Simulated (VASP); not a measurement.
# ScF3 in VASP: a series of runs

Runs on ScF3. Level: r2SCAN. Tasks: single point.

Everything below comes from runs of VASP 6.6.1. Logs are shortened: lines on timing, memory, paths and dates and some standing lists are left out, and cuts for length are marked.

**1. The cell of the first run**

Symmetry: Pm-3m, No. 221, cubic system. Conventional cell: a = 4.173 Å, b = 4.173 Å, c = 4.173 Å, α = 90.00°, β = 90.00°, γ = 90.00°. Within 2.8 Å of Sc (site symmetry m-3m) lie 6 F at 2.09 Å. F (site symmetry 4/mmm) has 2 Sc at 2.09 Å within 2.8 Å.

**2. Single point, r2SCAN (strain +0.040 along x and y, +0.040 along z)**

File POSCAR:

```
ScF3
1.0
    4.1729480000      0.0000000000      0.0000000000
    0.0000000000      4.1729480000      0.0000000000
    0.0000000000      0.0000000000      4.1729480000
Sc F
1 3
Direct
    0.0000000000      0.0000000000      0.0000000000
    0.5000000000      0.0000000000      0.0000000000
    0.0000000000      0.5000000000      0.0000000000
    0.0000000000      0.0000000000      0.5000000000
```

File INCAR.step1:

```
ALGO     = Normal         # electronic algorithm
EDIFF    = 1E-4           # SCF threshold, eV
ENCUT    = 520            # plane-wave cutoff, eV
GGA      = PE             # functional
ISMEAR   = 0              # smearing method
LASPH    = T              # aspherical terms in the spheres
LCHARG   = F              # write CHGCAR
LREAL    = F              # projectors in reciprocal space
LWAVE    = T              # write WAVECAR
NBANDS   = 24             # bands
NELM     = 80             # most SCF steps
PREC     = Accurate       # precision mode
SIGMA    = 0.05           # smearing width, eV
```

File INCAR.step2:

```
ALGO     = Normal         # electronic algorithm
EDIFF    = 1E-6           # SCF threshold, eV
ENCUT    = 520            # plane-wave cutoff, eV
ISIF     = 2              # what is computed and relaxed
ISMEAR   = 0              # smearing method
ISTART   = 1            
LASPH    = T              # aspherical terms in the spheres
LCHARG   = T              # write CHGCAR
LELF     = T              # ELF
LMIXTAU  = T            
LREAL    = F              # projectors in reciprocal space
LVHAR    = T            
LWAVE    = F              # write WAVECAR
METAGGA  = R2SCAN         # meta-GGA
NBANDS   = 24             # bands
NELM     = 80             # most SCF steps
PREC     = Accurate       # precision mode
SIGMA    = 0.05           # smearing width, eV
```

File KPOINTS:

```
k-points
0
Gamma
  6 6 6
```

Potentials or basis: VASP PAW PBE potentials, release 64 (Sc_sv, F).

Launch:

```
> cat potpaw_PBE.64/Sc_sv/POTCAR potpaw_PBE.64/F/POTCAR > POTCAR
> cp INCAR.step1 INCAR
> mpirun -np 1 vasp_std > vasp.out
> cp INCAR.step2 INCAR
> mpirun -np 1 vasp_std > vasp.out
```

OUTCAR:

```text
EDIFF = 1E-6
   ENCUT = 520
   ISIF = 2
   ISMEAR = 0
   ISTART = 1
   LASPH = T
   LREAL = F
   METAGGA = R2SCAN
   NELM = 80
   PREC = Accurate

 ion  position               nearest neighbor table
   1  0.000  0.000  0.000-   2 2.09   3 2.09   4 2.09   4 2.09   3 2.09   2 2.09
   2  0.500  0.000  0.000-   1 2.09   1 2.09
   3  0.000  0.500  0.000-   1 2.09   1 2.09
   4  0.000  0.000  0.500-   1 2.09   1 2.09

  LATTYP: Found a simple cubic cell.
 ALAT       =     4.1729480000

  Lattice vectors:

 A1 = (   4.1729480000,   0.0000000000,   0.0000000000)
 A2 = (   0.0000000000,   4.1729480000,   0.0000000000)
 A3 = (   0.0000000000,   0.0000000000,   4.1729480000)

Analysis of symmetry for initial positions (statically):
=====================================================================
 Subroutine PRICEL returns:
 Original cell was already a primitive cell.

 Routine SETGRP: Setting up the symmetry group for a
 simple cubic supercell.

 Subroutine GETGRP returns: Found 48 space group operations
 (whereof 48 operations were pure point group operations)
 out of a pool of 48 trial point group operations.

The static configuration has the point symmetry O_h .

Analysis of symmetry for dynamics (positions and initial velocities):
=====================================================================
 Subroutine PRICEL returns:
 Original cell was already a primitive cell.

 Routine SETGRP: Setting up the symmetry group for a
 simple cubic supercell.

 Subroutine GETGRP returns: Found 48 space group operations
 (whereof 48 operations were pure point group operations)
 out of a pool of 48 trial point group operations.

The dynamic configuration has the point symmetry O_h .

 Subroutine INISYM returns: Found 48 space group operations
 (whereof 48 operations are pure point group operations),
 and found     1 'primitive' translations

----------------------------------------------------------------------------------------

                                     Primitive cell

  volume of cell :      72.6656

  direct lattice vectors                    reciprocal lattice vectors
     4.172948000  0.000000000  0.000000000     0.239638740  0.000000000  0.000000000
     0.000000000  4.172948000  0.000000000     0.000000000  0.239638740  0.000000000
     0.000000000  0.000000000  4.172948000     0.000000000  0.000000000  0.239638740

  length of vectors
     4.172948000  4.172948000  4.172948000     0.239638740  0.239638740  0.239638740

  position of ions in fractional coordinates (direct lattice)
     0.000000000  0.000000000  0.000000000
     0.500000000  0.000000000  0.000000000
     0.000000000  0.500000000  0.000000000
     0.000000000  0.000000000  0.500000000

  ion indices of the primitive-cell ions
   primitive index   ion index
                 1           1
                 2           2
                 3           3
                 4           4

----------------------------------------------------------------------------------------

 KPOINTS: k-points

Automatic generation of k-mesh.
 Grid dimensions read from file:
 generate k-points for:    6    6    6

 Generating k-lattice:

  Cartesian coordinates                     Fractional coordinates (reciprocal lattice)
     0.039939790  0.000000000  0.000000000     0.166666667  0.000000000  0.000000000
     0.000000000  0.039939790  0.000000000     0.000000000  0.166666667  0.000000000
     0.000000000  0.000000000  0.039939790     0.000000000  0.000000000  0.166666667

  Length of vectors
     0.039939790  0.039939790  0.039939790

  Shift w.r.t. Gamma in fractional coordinates (k-lattice)
     0.000000000  0.000000000  0.000000000

 Subroutine IBZKPT returns following result:
 ===========================================

 Found     20 irreducible k-points:

 Following reciprocal coordinates:
            Coordinates               Weight
  0.000000  0.000000  0.000000      1.000000
  0.166667  0.000000  0.000000      6.000000
  0.333333  0.000000  0.000000      6.000000
  0.500000  0.000000  0.000000      3.000000
  0.166667  0.166667  0.000000     12.000000
  0.333333  0.166667  0.000000     24.000000
[... 12 lines left out ...]
  0.500000  0.500000  0.333333      6.000000
  0.500000  0.500000  0.500000      1.000000
   k-points           NKPTS =     20   k-points in BZ     NKDIM =     20   number of bands    NBANDS=     24
   number of dos      NEDOS =    301   number of ions     NIONS =      4
   total plane-waves  NPLWV =  32768
   dimension x,y,z NGX =    32 NGY =   32 NGZ =   32
   dimension x,y,z NGXF=    64 NGYF=   64 NGZF=   64
   ions per type =               1   3
   NGX,Y,Z   is equivalent  to a cutoff of  12.75, 12.75, 12.75 a.u.
   NGXF,Y,Z  is equivalent  to a cutoff of  25.50, 25.50, 25.50 a.u.
 SYSTEM =  unknown system
   PREC   = accura    normal or accurate (medium, high low for compatibility)
   ISTART =      1    job   : 0-new  1-cont  2-samecut
[... 39 lines left out ...]
 Gauss-broadening in eV      SIGMA  =   0.05
  energy-cutoff  :      520.00
  volume of cell :       72.67
 maximum number of plane-waves:      1980
 NGX is ok and might be reduce to    32
   NGX = 15   NGY = 15   NGZ = 15

 number of electron      31.9999984 magnetization

 Free energy of the ion-electron system (eV)
  ---------------------------------------------------
  ext. energy  EPLUGINS =         0.00000000
  ---------------------------------------------------
  free energy    TOTEN  =       -37.47209234 eV

  energy without entropy =      -37.47209234  energy(sigma->0) =      -37.47209234

 E-fermi :  -4.3144     XC(G=0):  -8.1082

 val. band max:       -4.5438515515   @ k =   0.5000   0.5000   0.5000
 cond. band min:       1.8714788975   @ k =   0.0000   0.0000   0.0000
 fundamental gap:      6.4153304489
 Fermi energy:        -4.3144029736

 k-point     1 :       0.0000    0.0000    0.0000
  band No.  band energies     occupation
      1     -52.9570      2.00000
      2     -30.5604      2.00000
      3     -30.5604      2.00000
      4     -30.5604      2.00000
      5     -25.5235      2.00000
      6     -25.2935      2.00000
[... 16 lines left out ...]
     23      12.0161      0.00000
     24      12.0161      0.00000

 k-point     2 :       0.1667    0.0000    0.0000
  band No.  band energies     occupation
      1     -52.9564      2.00000
      2     -30.6307      2.00000
      3     -30.5599      2.00000
      4     -30.5599      2.00000
      5     -25.4810      2.00000
      6     -25.2932      2.00000
[... 16 lines left out ...]
     23      10.2436      0.00000
     24      12.2637      0.00000

 k-point     3 :       0.3333    0.0000    0.0000
  band No.  band energies     occupation
      1     -52.9551      2.00000
      2     -30.7629      2.00000
      3     -30.5587      2.00000
      4     -30.5587      2.00000
      5     -25.4500      2.00000
      6     -25.2920      2.00000
[... 16 lines left out ...]
     23       8.4268      0.00000
     24      12.8323      0.00000

 k-point     4 :       0.5000    0.0000    0.0000
  band No.  band energies     occupation
      1     -52.9544      2.00000
      2     -30.8252      2.00000
      3     -30.5582      2.00000
      4     -30.5582      2.00000
      5     -25.4427      2.00000
      6     -25.2911      2.00000
[... 16 lines left out ...]
     23       7.2368      0.00000
     24      13.1709      0.00000

 k-point     5 :       0.1667    0.1667    0.0000
  band No.  band energies     occupation
      1     -52.9557      2.00000
      2     -30.6307      2.00000
      3     -30.6295      2.00000
      4     -30.5593      2.00000
      5     -25.4296      2.00000
      6     -25.2246      2.00000
[... 343 lines left out ...]
 k-point    18 :       0.5000    0.3333    0.3333
  band No.  band energies     occupation
      1     -52.9506      2.00000
      2     -30.8211      2.00000
      3     -30.7587      2.00000
      4     -30.7578      2.00000
      5     -24.9640      2.00000
      6     -24.9252      2.00000
[... 16 lines left out ...]
     23       8.9105      0.00000
     24       9.8694      0.00000

 k-point    19 :       0.5000    0.5000    0.3333
  band No.  band energies     occupation
      1     -52.9500      2.00000
      2     -30.8205      2.00000
      3     -30.8205      2.00000
      4     -30.7576      2.00000
      5     -24.9437      2.00000
      6     -24.8064      2.00000
[... 16 lines left out ...]
     23       9.5952      0.00000
     24       9.5952      0.00000

 k-point    20 :       0.5000    0.5000    0.5000
  band No.  band energies     occupation
      1     -52.9493      2.00000
      2     -30.8197      2.00000
      3     -30.8197      2.00000
      4     -30.8197      2.00000
      5     -24.8053      2.00000
      6     -24.8053      2.00000
[... 16 lines left out ...]
     23      10.7095      0.00000
     24      10.7095      0.00000

------------------------ aborting loop because EDIFF is reached ----------------------------------------

  FORCE on cell =-STRESS in cart. coord.  units (eV):
  Direction    XX          YY          ZZ          XY          YZ          ZX
  --------------------------------------------------------------------------------------
  -------------------------------------------------------------------------------------
  Total       -3.4694115     -3.4694115     -3.4694115     -0.0000000      0.0000000      0.0000000
  in kB      -76.4957794    -76.4957794    -76.4957794     -0.0000000      0.0000000      0.0000000
  external PRESSURE =     -76.4957794 kB  Pullay stress =       0.0000000 kB

 VOLUME and BASIS-vectors are now :
 -----------------------------------------------------------------------------
  energy-cutoff  :      520.00
  volume of cell :       72.67
      direct lattice vectors                 reciprocal lattice vectors
     4.172948000  0.000000000  0.000000000     0.239638740  0.000000000  0.000000000
     0.000000000  4.172948000  0.000000000     0.000000000  0.239638740  0.000000000
     0.000000000  0.000000000  4.172948000     0.000000000  0.000000000  0.239638740

 POSITION                                       TOTAL-FORCE (eV/Angst)
 -----------------------------------------------------------------------------------
      0.00000      0.00000      0.00000         0.000000      0.000000      0.000000
      2.08647      0.00000      0.00000         0.000000      0.000000      0.000000
      0.00000      2.08647      0.00000         0.000000      0.000000      0.000000
      0.00000      0.00000      2.08647         0.000000      0.000000      0.000000
 -----------------------------------------------------------------------------------
    total drift:                                0.000000      0.000000     -0.000000

  FREE ENERGIE OF THE ION-ELECTRON SYSTEM (eV)
  ---------------------------------------------------
  free  energy   TOTEN  =       -37.4720923364 eV

  energy  without entropy=      -37.4720923364  energy(sigma->0) =      -37.47209234
```

Wall time 3.3 min (1 thread of Intel Xeon 8481C, shared host); peak memory 0.19 GiB.

Results:

```
Free energy            : -37.4721 eV
Pressure               : -7.6 GPa
Band gap on the k mesh : 6.42 eV (least direct gap 6.90 eV)
```

Caveat: the cell differs from its parent crystal (strain +0.040 along x and y, +0.040 along z); the cell stands under tension; the PAW data sets were made with another functional, which shifts forces and pressure a little.

**3. Single point, r2SCAN (strain -0.040 along x and y, +0.000 along z)**

File POSCAR:

```
ScF3
1.0
    3.8519520000      0.0000000000      0.0000000000
    0.0000000000      3.8519520000      0.0000000000
    0.0000000000      0.0000000000      4.0124500000
Sc F
1 3
Direct
    0.0000000000      0.0000000000      0.0000000000
    0.5000000000      0.0000000000      0.0000000000
    0.0000000000      0.5000000000      0.0000000000
    0.0000000000      0.0000000000      0.5000000000
```

File INCAR.step1:

```
SYSTEM = ScF3
PREC     = Accurate       ! precision mode
ENCUT    = 520            ! plane-wave cutoff, eV
ISMEAR   = 0              ! smearing method
SIGMA    = 0.05           ! smearing width, eV
LREAL    = .False.        ! projectors in reciprocal space
LASPH    = .True.         ! aspherical terms in the spheres
NELM     = 100            ! most SCF steps
NBANDS   = 24             ! bands
GGA      = PE             ! functional
ALGO     = Normal         ! electronic algorithm
EDIFF    = 1E-4           ! SCF threshold, eV
LWAVE    = .True.         ! write WAVECAR
LCHARG   = .False.        ! write CHGCAR
```

File INCAR.step2:

```
SYSTEM = ScF3
PREC     = Accurate       ! precision mode
ENCUT    = 520            ! plane-wave cutoff, eV
EDIFF    = 1E-7           ! SCF threshold, eV
ISMEAR   = 0              ! smearing method
SIGMA    = 0.05           ! smearing width, eV
LREAL    = .False.        ! projectors in reciprocal space
LASPH    = .True.         ! aspherical terms in the spheres
NELM     = 100            ! most SCF steps
ALGO     = Normal         ! electronic algorithm
ISIF     = 2              ! what is computed and relaxed
LWAVE    = .False.        ! write WAVECAR
LCHARG   = .False.        ! write CHGCAR
METAGGA  = R2SCAN         ! meta-GGA
LMIXTAU  = .True.       
NBANDS   = 24             ! bands
ISTART   = 1
```

File KPOINTS:

```
regular mesh
0
Gamma
  6 6 6
  0 0 0
```

Potentials or basis: VASP PAW PBE potentials, release 64 (Sc_sv, F).

Launch:

```
> cat potpaw_PBE.64/Sc_sv/POTCAR potpaw_PBE.64/F/POTCAR > POTCAR
> cp INCAR.step1 INCAR
> mpirun -np 1 vasp_std > vasp.out
> cp INCAR.step2 INCAR
> mpirun -np 1 vasp_std > vasp.out
```

Run time: 4.7 min. Hardware: 1 thread of Intel Xeon 8481C, shared host; peak memory 0.2 GiB.

Results (log left out):

- Free energy: -37.3124 eV
- Pressure: 13.2 GPa
- Band gap on the k mesh: 7.44 eV (least direct gap 7.86 eV)

Stress tensor (GPa, compression positive):
```
17.67  0.00  0.00
 0.00 17.67  0.00
 0.00  0.00  4.19
```

Levels at points of the mesh, in eV from the valence-band top:
| k point | band 13 | band 14 | band 15 | band 16 | band 17 | band 18 | band 19 | band 20 |
| --- | --- | --- | --- | --- | --- | --- | --- | --- |
| (0.00, 0.00, 0.00) | -0.81 | -0.56 | -0.42 | -0.42 | 7.44 | 7.45 | 7.45 | 8.64 |
| (0.50, 0.00, 0.00) | -1.46 | -0.72 | -0.64 | -0.41 | 7.51 | 8.55 | 8.57 | 9.36 |
| (0.50, 0.50, 0.00) | -1.04 | -0.80 | -0.80 | -0.23 | 8.62 | 8.62 | 9.39 | 10.03 |
| (0.00, 0.00, 0.50) | -0.93 | -0.93 | -0.79 | -0.79 | 7.47 | 8.33 | 8.33 | 9.60 |
| (0.50, 0.00, 0.50) | -1.31 | -1.30 | -0.90 | -0.01 | 8.38 | 8.59 | 9.20 | 10.34 |
| (0.50, 0.50, 0.50) | -2.50 | -0.23 | 0.00 | 0.00 | 9.27 | 9.27 | 9.44 | 12.29 |

Caveat: the cell differs from its parent crystal (strain -0.040 along x and y, +0.000 along z); the stress differs along the axes, from 4 to 18 GPa; the PAW data sets were made with another functional, which shifts forces and pressure a little. A k mesh can miss the band edges.

**4. Single point, r2SCAN (strain +0.000 along x and y, -0.040 along z)**

File POSCAR:

```
ScF3
1.0
    4.0124500000      0.0000000000      0.0000000000
    0.0000000000      4.0124500000      0.0000000000
    0.0000000000      0.0000000000      3.8519520000
Sc F
1 3
Direct
    0.0000000000      0.0000000000      0.0000000000
    0.5000000000      0.0000000000      0.0000000000
    0.0000000000      0.5000000000      0.0000000000
    0.0000000000      0.0000000000      0.5000000000
```

File INCAR.step1:

```
SYSTEM = ScF3
PREC = Accurate ; ENCUT = 520
ISMEAR = 0 ; SIGMA = 0.05
LREAL = .FALSE. ; LASPH = .TRUE.
NELM = 60 ; NBANDS = 24
GGA = PE ; ALGO = Normal
EDIFF = 1E-4 ; LWAVE = .TRUE.
LCHARG = .FALSE.
```

File INCAR.step2:

```
SYSTEM = ScF3
PREC = Accurate ; ENCUT = 520
EDIFF = 1E-6 ; ISMEAR = 0
SIGMA = 0.05 ; LREAL = .FALSE.
LASPH = .TRUE. ; NELM = 60
ALGO = Normal ; ISIF = 2
LWAVE = .FALSE. ; LCHARG = .FALSE.
METAGGA = R2SCAN ; LMIXTAU = .TRUE.
NBANDS = 24 ; ISTART = 1
```

File KPOINTS:

```
regular mesh
0
G
  6 6 6
  0 0 0
```

Launch:

```
> cat potpaw_PBE.64/Sc_sv/POTCAR potpaw_PBE.64/F/POTCAR > POTCAR
> cp INCAR.step1 INCAR
> mpirun -np 1 vasp_std > vasp.out
> cp INCAR.step2 INCAR
> mpirun -np 1 vasp_std > vasp.out
```

Run time: 5.9 min. Hardware: 1 thread of Intel Xeon 8481C, shared host; peak memory 0.2 GiB.

It converged, with:

```
Free energy            : -37.4724 eV
Pressure               : 7.5 GPa
Band gap on the k mesh : 7.18 eV (least direct gap 7.71 eV)
```

Stress tensor (GPa, compression positive):
```
 3.18  0.00  0.00
 0.00  3.18  0.00
 0.00  0.00 16.06
```

Levels at points of the mesh, in eV from the valence-band top:
```csv
k point,band 14,band 15,band 16,band 17,band 18,band 19
"(0.00, 0.00, 0.00)",-0.57,-0.54,-0.54,7.18,7.18,7.19
"(0.50, 0.00, 0.00)",-0.85,-0.83,-0.59,7.21,8.05,8.06
"(0.50, 0.50, 0.00)",-1.08,-1.08,-0.01,8.08,8.08,8.73
"(0.00, 0.00, 0.50)",-0.74,-0.53,-0.53,7.25,8.29,8.29
"(0.50, 0.00, 0.50)",-0.98,-0.93,-0.18,8.12,8.33,8.92
"(0.50, 0.50, 0.50)",-0.18,-0.18,0.00,8.80,8.97,8.97
```

Caveat: the cell differs from its parent crystal (strain +0.000 along x and y, -0.040 along z); the stress differs along the axes, from 3 to 16 GPa; the PAW data sets were made with another functional, which shifts forces and pressure a little. A k mesh can miss the band edges.

**5. Overview**

```csv
cell,gap on the mesh (eV),pressure (GPa)
"a = 4.173 Å, 4 atoms",6.42,-7.6
"a = 3.852, b = 3.852, c = 4.012 Å, 4 atoms",7.44,13.2
"a = 4.012, b = 4.012, c = 3.852 Å, 4 atoms",7.18,7.5
```

Alike in all rows: task single point; level r2SCAN; potentials or basis VASP PAW PBE potentials, release 64 (Sc_sv, F); no spin polarisation; k mesh 6 × 6 × 6; cutoff (eV) 520; smearing gaussian 0.05 eV.

Caveats: the PAW data sets were made with another functional, which shifts forces and pressure a little; the cell stands under tension (at least some runs); the stress differs along the axes, from 4 to 18 GPa (at least some runs); the stress differs along the axes, from 3 to 16 GPa (at least some runs).

Absolute energies hang on the potentials; compare differences alone.
